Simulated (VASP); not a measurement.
**Y2C: single point with PBE**

Crystal: Y2C.

```
CELL_PARAMETERS angstrom
1.81242 1.04640 5.98800
-1.81242 1.04640 5.98800
0.00000 -2.09280 5.98800
ATOMIC_POSITIONS crystal
Y 0.74207 0.74207 0.74207
Y 0.25793 0.25793 0.25793
C 0.00000 0.00000 0.00000
```

```json
{
  "Program": "VASP 6.6.1",
  "Task": "single point",
  "Functional": "PBE",
  "Potentials or basis": "VASP PAW PBE potentials, release 64 (Y_sv_GW, C_GW)",
  "Cutoff": "450 eV",
  "k mesh": "4 × 4 × 4",
  "Occupations": "gaussian, width 0.02 eV",
  "Spin": "no spin polarisation"
}
```

| Item | Value |
| --- | --- |
| Largest force | 0.472 eV/Å |
| Band gap on the k mesh | none (metal or under the smearing width) |

Forces in eV/Å, atoms in the order of the input:
```
Y    0.000  0.000 -0.472
Y    0.000  0.000  0.472
C    0.000  0.000  0.000
```

Levels at points of the mesh, in eV from the Fermi level:
```
           k point  band 9  band 10  band 11  band 12  band 13  band 14  band 15  band 16  band 17
(0.00, 0.00, 0.00)   -9.05    -3.18    -1.81    -1.15    -1.15     2.24     2.24     2.40     4.27
(0.50, 0.00, 0.00)   -8.39    -2.68    -1.39    -0.96    -0.11    -0.01     1.01     3.53     3.77
(0.50, 0.50, 0.00)   -8.41    -3.05    -1.25    -1.07    -0.30     0.00     1.53     3.83     4.31
(0.50, 0.50, 0.50)   -8.91    -3.81    -1.07    -1.07    -0.43     1.11     2.47     2.47     4.00
```

It took 32 s on 1 thread of Intel(R) Xeon(R) Platinum 8559C (Emerald Rapids) (shared host), peak memory 0.31 GiB.

Caveat: the k mesh is coarse (spacing up to 0.51 Å⁻¹), so the values aren't converged.
